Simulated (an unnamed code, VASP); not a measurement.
# Ga2CoO4: VASP beside the unnamed code

Aim: how closely do two programs agree when they are given the same cell, functional and k mesh? The two relaxations start from unlike cells of this crystal (the structure described is the unnamed code's start), so only their ends are compared.

Program: the unnamed code. Level of theory: plane waves, with VASP 6.6.1 beside it; BLYP. Results are calculated unless marked as measured.

In doubt: warnings of the run leave room for a lower electronic state, so energies may not be the lowest and differences between runs may mislead.

## (1) The structure

The structure is cubic, space group Fd-3m (No. 227). Conventional cell: a = 8.349 Å, b = 8.349 Å, c = 8.349 Å, α = 90.00°, β = 90.00°, γ = 90.00°. Nearest to Ga lie 6 O at 2.00 Å. Nearest to Co lie 4 O at 1.97 Å. Nearest to O lie 1 Co at 1.97 Å and 3 Ga at 2.00 Å. Farther neighbours and most contacts between anions are not listed.

As a file:

```cif
data_structure
_symmetry_space_group_name_H-M 'P 1'
_symmetry_Int_Tables_number 1
_cell_length_a 5.9035
_cell_length_b 5.9035
_cell_length_c 5.9035
_cell_angle_alpha 60.000
_cell_angle_beta 60.000
_cell_angle_gamma 60.000
_cell_volume 145.48
loop_
_atom_site_label
_atom_site_type_symbol
_atom_site_fract_x
_atom_site_fract_y
_atom_site_fract_z
_atom_site_occupancy
Ga1 Ga 0.12500 0.62500 0.62500 1
Ga2 Ga 0.62500 0.62500 0.62500 1
Ga3 Ga 0.62500 0.12500 0.62500 1
Ga4 Ga 0.62500 0.62500 0.12500 1
Co5 Co 0.25000 0.25000 0.25000 1
Co6 Co 0.00000 0.00000 0.00000 1
O7 O 0.86351 0.40948 0.86351 1
O8 O 0.38649 0.38649 0.38649 1
O9 O 0.84052 0.38649 0.38649 1
O10 O 0.38649 0.38649 0.84052 1
O11 O 0.86351 0.86351 0.40948 1
O12 O 0.40948 0.86351 0.86351 1
O13 O 0.38649 0.84052 0.38649 1
O14 O 0.86351 0.86351 0.86351 1
```

## (2) the unnamed code: relaxation of cell and atoms, BLYP

The unnamed code runs on its default PAW (the set named soft_2) files.

The relaxed volume is the usual yardstick between codes: in a stiff, nearly cubic crystal its relative difference is about their pressure difference at one cell divided by the bulk modulus.

input.yaml

```yaml
crystal:
  lattice:
    - [0.0, 4.1743957729, 4.1743957729]
    - [4.1743957729, 0.0, 4.1743957729]
    - [4.1743957729, 4.1743957729, 0.0]
  atoms:
    - { symbol: Ga, position: [0.125, 0.625, 0.625] }
    - { symbol: Ga, position: [0.625, 0.625, 0.625] }
    - { symbol: Ga, position: [0.625, 0.125, 0.625] }
    - { symbol: Ga, position: [0.625, 0.625, 0.125] }
    - { symbol: Co, position: [0.25, 0.25, 0.25], spin: 3.0 }
    - { symbol: Co, position: [0.0, 0.0, 0.0], spin: 3.0 }
    - { symbol: O, position: [0.86350514, 0.40948459, 0.86350514] }
    - { symbol: O, position: [0.38649486, 0.38649486, 0.38649486] }
    - { symbol: O, position: [0.84051541, 0.38649486, 0.38649486] }
    - { symbol: O, position: [0.38649486, 0.38649486, 0.84051541] }
    - { symbol: O, position: [0.86350514, 0.86350514, 0.40948459] }
    - { symbol: O, position: [0.40948459, 0.86350514, 0.86350514] }
    - { symbol: O, position: [0.38649486, 0.84051541, 0.38649486] }
    - { symbol: O, position: [0.86350514, 0.86350514, 0.86350514] }
kpoints:
  mp_grid: { grid: [6, 6, 6] }
hamiltonian:
  xc: blyp
scf:
  occupations: { method: gaussian, width: 0.02 }
output:
  forces: true
  stress: true
  eigenvalues: true
  populations: true
magnetization:
  spin_polarized: true
relax:
  adjacent_minimum: "off"
  f_tol: 0.005
  max_steps: 60
  cell: { stress_tol: 0.03 }
```

Launch:

```console
> dft run input.yaml --threads 4 --pin off --max-ram 16384MiB --backend cpu --events-out ev --progress --plain --runs-dir out
```

Numbers of over 12 decimals in the logs are rounded to 6 here.

Log:

```text
Engine: dft, aarch64-unknown-linux-gnu
Pseudopotentials: kind: paw
Pseudopotential: Ga, paw, valence charge 13, recommended cutoff 420 eV (normal), Ga.paw
Pseudopotential: Co, paw, valence charge 17, recommended cutoff 420 eV (normal), Co.paw
Pseudopotential: O, paw, valence charge 6, recommended cutoff 420 eV (normal), O.paw
Functional definition: BLYP
  parameter beta = 0.0042
  parameter a = 0.04918
  parameter b = 0.132
  parameter c = 0.2533
  parameter d = 0.349
  exchange = b88_x(beta = beta)
  correlation = lyp_c(a = a, b = b, c = c, d = d)
Crystal: 14 atoms, lattice volume = 145.483 Å³
Basis set: ecut = 420 eV, 2741 PW (Γ), exchange–correlation on 80×80×80 points (8 copies of the dense FFT grid, shifted against one another)
Bands: 84, of which v1, the nominal top of the filled ones, is band 67 counted from 1 (66 counted from 0)
Symmetry: 48 space group operations
Space group: Fd-3m (ITA 227), of the structure as read, at distance tolerance 5.3e-5 Å
Magnetic group: BNS 227.128 (UNI 1630), of the structure as read, at distance tolerance 5.3e-5 Å
k-points: 16 of 216
Non-local potential: Ga, projectors of the file, l = 0: 2, l = 1: 2, l = 2: 3, l = 3: 1
Non-local potential: Co, projectors of the file, l = 0: 3, l = 1: 2, l = 2: 3, l = 3: 1
Non-local potential: O, projectors of the file, l = 0: 2, l = 1: 2, l = 2: 1
PAW form: soft (Blöchl's): semilocal exchange-correlation on the pseudo side does not see the compensation charge
PAW frozen core: Ga, regenerated for the run's functional, and the local potential with it (the file was generated under x = pbe(κ = 0.804, μ = 0.219515), c = pbe(β = 0.066725))
PAW frozen core: Co, regenerated for the run's functional, and the local potential with it (the file was generated under x = pbe(κ = 0.804, μ = 0.219515), c = pbe(β = 0.066725))
PAW frozen core: O, regenerated for the run's functional, and the local potential with it (the file was generated under x = pbe(κ = 0.804, μ = 0.219515), c = pbe(β = 0.066725))
PAW one-centre angular grid: Ga, 590 points (default); XC on 64 Gauss nodes
PAW one-centre angular grid: Co, 590 points (default); XC on 64 Gauss nodes
PAW one-centre angular grid: O, 110 points (default); XC on 64 Gauss nodes
Initial density: superposition of atomic densities (chi_scale 0.1, normalization cell, long waves kept (reshape's long-wave potential 0.05 eV rms))
Starting moments: Σ|m| = 6 μB on 2 of 14 sites
Initial wavefunctions: pseudopotential atomic-orbital guess
Functional: x = b88, c = lyp
SCF iter   1: F=—  HF=-29997.740789 eV  |F-HF|=—  |Δ(HF+E_count)|=         —  Δρ=8.47e-2 (↑6.80e-2 ↓8.47e-2)  dr2=1.99e1  dr2_m=7.05e-1  M=6.000 μB ∫|m|=6.003 μB  β_m=0.30  ethr=3.10e-3  ⟨swp⟩=6.1  Hψ=8680  notcnv=0  defer=37
Mixer restart at iter 1: flushing history
preconditioner: auto → Resta (q_TF=auto, 2.691 Å⁻¹)  ε∞=5.2  [insulator: Δε(μ)=0.189 eV  Ē_g=16.394 eV  σ=0.020 eV  W_gap=1.00  n_scr=58 (ndim 8)  ℏωp=33.4 eV  f_vac=0.000  D(μ)=0.00/eV (n_scr^D=0)  ε∞_Penn≈5.2]
spin=Collinear: Resta preconditioning applied to the charge; magnetization (m = ρ↑ − ρ↓) channel mixes plain (no charge-response kernel on spin).
SCF iter   2: F=—  HF=-29996.521065 eV  |F-HF|=—  |Δ(HF+E_count)|=    1.22e0  Δρ=4.73e-2 (↑3.45e-2 ↓4.73e-2)  dr2=5.39e0  dr2_m=3.43e-1  M=6.000 μB ∫|m|=6.011 μB  β_m=0.44  ethr=3.10e-3  ⟨swp⟩=3.0  Hψ=5637  notcnv=0  defer=332
SCF iter   3: F=—  HF=-29996.273817 eV  |F-HF|=—  |Δ(HF+E_count)|=   2.47e-1  Δρ=2.00e-2 (↑1.37e-2 ↓2.00e-2)  dr2=9.20e-1  dr2_m=7.01e-2  M=6.000 μB ∫|m|=6.021 μB  β_m=0.55  ethr=3.10e-3  ⟨swp⟩=2.8  Hψ=4563  notcnv=0  defer=329
SCF iter   4: F=—  HF=-29996.221016 eV  |F-HF|=—  |Δ(HF+E_count)|=   5.28e-2  Δρ=6.89e-3 (↑6.89e-3 ↓5.48e-3)  dr2=1.15e-1  dr2_m=1.55e-3  M=6.000 μB ∫|m|=6.032 μB  β_m=0.64  ethr=6.86e-4  ⟨swp⟩=3.3  Hψ=4652  notcnv=0  defer=325
SCF iter   5: F=—  HF=-29996.240030 eV  |F-HF|=—  |Δ(HF+E_count)|=         —  Δρ=2.87e-3 (↑2.63e-3 ↓2.87e-3)  dr2=2.53e-2  dr2_m=1.39e-4  M=6.000 μB ∫|m|=6.034 μB  β_m=0.64  ethr=8.55e-5  ⟨swp⟩=2.2  Hψ=5479  notcnv=0  defer=329
Mixer restart at iter 5: flushing history
SCF iter   6: F=—  HF=-29996.244442 eV  |F-HF|=—  |Δ(HF+E_count)|=   4.41e-3  Δρ=8.39e-4 (↑8.39e-4 ↓8.27e-4)  dr2=3.95e-3  dr2_m=4.78e-5  M=6.000 μB ∫|m|=6.033 μB  β_m=0.74  ethr=1.89e-5  ⟨swp⟩=2.0  Hψ=5047  notcnv=0  defer=329
SCF iter   7: F=—  HF=-29996.245586 eV  |F-HF|=—  |Δ(HF+E_count)|=   1.14e-3  Δρ=1.12e-3 (↑1.11e-3 ↓1.12e-3)  dr2=4.29e-3  dr2_m=1.60e-5  M=6.000 μB ∫|m|=6.034 μB  β_m=0.66  ethr=2.95e-6  ⟨swp⟩=2.0  Hψ=5047  notcnv=0  defer=329
SCF iter   8: F=—  HF=-29996.244885 eV  |F-HF|=—  |Δ(HF+E_count)|=   7.01e-4  Δρ=3.51e-4 (↑2.64e-4 ↓3.51e-4)  dr2=3.31e-4  dr2_m=4.52e-6  M=6.000 μB ∫|m|=6.033 μB  β_m=0.78  ethr=2.95e-6  ⟨swp⟩=2.0  Hψ=5047  notcnv=0  defer=329
[...]
SCF converged after 9 iterations
Magnetization: 6.0000 μB (70.0000 up, 64.0000 down)
Absolute magnetization: 6.0300 μB (∫|ρ↑−ρ↓|, with the PAW one-centre terms)
Spin contamination: 0.0088 ħ² per cell (⟨S²⟩ above its minimum at these occupations)
Per-site moments (μB) at R_I (Å): [(0.00513494, 0.841041), (0.00513494, 0.841041), (0.00513494, 0.841041), (0.00513494, 0.841041), (2.393214, 0.831969), (2.393214, 0.831969), (0.073901, 0.831969), (0.073901, 0.831969), (0.073901, 0.831969), (0.073901, 0.831969), (0.073901, 0.831969), (0.073901, 0.831969), (0.073901, 0.831969), (0.073901, 0.831969)]
Free energy (F): -29996.590940 eV
Harris-Foulkes:  -29996.590940 eV  (|F-HF|=1.09e-11)
Internal energy: -29996.590940 eV  (E = F + TS)
E sigma→0 (E₀):  -29996.590940 eV
Fermi energy:    10.368715 eV
--- Per-component energies (eV) ---
  E_band       = -840.142237
  E_kinetic    = 2749.567270
  E_local      = -16935.321629  (includes V_loc(G=0)·N_el)
  E_nonlocal   = 3033.712375
  E_hartree    = 7326.403130
  E_xc         = -1154.767406
  E_vxc        = -1353.907454  (∫ρ·V_xc dr)
  E_paw        = -12386.474450  (= ΣΔE_a)
  E_vpaw       = -2987.018213  (= ΣTr[D̂ρ^β])
  E_aug_tail   = 0.019095  (compensation charges beyond the density's cutoff)
  E_ewald      = -12629.830086
  E_core_change = 0.100761  (= ΣΔE_core)
  E_smearing   = -0.000000  (= −TS)
  E_closure    = 0.000000  (closes the sum)
  Σ components = -29996.590940   (vs F -29996.590940, Δ=0.00e0)
--- Forces (eV/Å), atoms counted from 1 ---
  atom   1  Ga     0.00000000     0.00000000     0.00000000
  atom   2  Ga    -0.00000000     0.00000000    -0.00000000
  atom   3  Ga     0.00000000     0.00000000     0.00000000
  atom   4  Ga    -0.00000000     0.00000000     0.00000000
  atom   5  Co     0.00000000     0.00000000     0.00000000
  atom   6  Co    -0.00000000    -0.00000000    -0.00000000
  atom   7  O      0.00028736    -0.00028736     0.00028736
  atom   8  O      0.00028736     0.00028736     0.00028736
  atom   9  O      0.00028736    -0.00028736    -0.00028736
  atom  10  O     -0.00028736    -0.00028736     0.00028736
  atom  11  O      0.00028736     0.00028736    -0.00028736
  atom  12  O     -0.00028736     0.00028736     0.00028736
  atom  13  O     -0.00028736     0.00028736    -0.00028736
  atom  14  O     -0.00028736    -0.00028736    -0.00028736
  max |Σ_I F_I| component: 2.76e-18 eV/Å
--- Stress (GPa, compression-positive) ---
        0.014769      -0.000000      -0.000000
       -0.000000       0.014769       0.000000
       -0.000000      -0.000000       0.014769
  P = ⅓ Tr σ = 0.0148 GPa (0.148 kbar)
--- Band table (eV; the first three rows and the last of 32) ---
  k-point 0 ↑: bands = [... 63 lower, 8.8281, 8.8924, 8.8924, 8.8924, 9.0981, 9.0981, 9.0981, 10.7074, ... 13 higher]
  k-point 1 ↑: bands = [... 63 lower, 8.7998, 8.7998, 8.8334, 8.8910, 8.8910, 9.0928, 9.0928, 11.2811, ... 13 higher]
  k-point 2 ↑: bands = [... 63 lower, 8.5193, 8.7364, 8.7364, 8.8761, 8.8761, 9.0848, 9.0848, 12.3515, ... 13 higher]
  k-point 15 ↓: bands = [... 63 lower, 9.9637, 11.1200, 11.1200, 11.3339, 11.3339, 11.5765, 11.5765, 14.2683, ... 13 higher]
--- Relaxed structure (6 steps of the walk, 6 accepted, 2 SCFs on fresh bases) ---
  F+E_penalty+E_count = -29996.59094021 eV   max|allowed force component| = 2.874e-4 eV/Å   (the final SCF, on the basis selected at the relaxed cell)
  cell:  # Å, volume = 155.1410 Å³
    - [0, 4.264802, 4.264802]
    - [4.264802, 0, 4.264802]
    - [4.264802, 4.264802, 0]
  atoms:
    - { symbol: Ga, position: [0.125, 0.625, 0.625] }
    - { symbol: Ga, position: [0.625, 0.625, 0.625] }
    - { symbol: Ga, position: [0.625, 0.125, 0.625] }
    - { symbol: Ga, position: [0.625, 0.625, 0.125] }
    - { symbol: Co, position: [0.250000, 0.250000, 0.250000] }
    - { symbol: Co, position: [0, 0, 0] }
    - { symbol: O, position: [0.863481, 0.409557, 0.863481] }
    - { symbol: O, position: [0.386519, 0.386519, 0.386519] }
    - { symbol: O, position: [0.840443, 0.386519, 0.386519] }
    - { symbol: O, position: [0.386519, 0.386519, 0.840443] }
    - { symbol: O, position: [0.863481, 0.863481, 0.409557] }
    - { symbol: O, position: [0.409557, 0.863481, 0.863481] }
    - { symbol: O, position: [0.386519, 0.840443, 0.386519] }
    - { symbol: O, position: [0.863481, 0.863481, 0.863481] }
--- Löwdin populations: 14 sites ---
  site symbol       q [e]    m [muB]
     0     Ga     12.0397     0.0019
     1     Ga     12.0397     0.0019
     2     Ga     12.0397     0.0019
     3     Ga     12.0397     0.0019
     4     Co     15.7900     2.5670
     5     Co     15.7900     2.5670
     6      O      6.7232     0.1000
     7      O      6.7232     0.1000
     8      O      6.7232     0.1000
     9      O      6.7232     0.1000
    10      O      6.7232     0.1000
    11      O      6.7232     0.1000
    12      O      6.7232     0.1000
    13      O      6.7232     0.1000
  spilling = 0.003550 (of n_electrons = 134.000000)
```

The job ended after 79 s (4 threads of Arm Neoverse V2, shared host; peak memory 0.87 GiB).

In the SCF lines HF is the Harris–Foulkes energy and dr2 the Hartree energy of the density residual, in eV; the loop may stop once dr2 is under the threshold and the program's other checks hold. Hψ counts applications of the Hamiltonian.

(Part 1 of 2 ends here.)

[Lines on the potential files, build, host, timing and source positions are cut from VASP's logs without a mark.]

[Logs are printed without paths, hosts, clocks, repeated set-up lines and the standing remarks that a program may print on its own settings, such as how far it seeks lower states.]

[Hosts, paths, dates, database ids (printed as entryN), source tags and the programs' standing remarks are cut or masked in the printed files.]

[VASP runs that did not converge can be left out without a line of their own.]
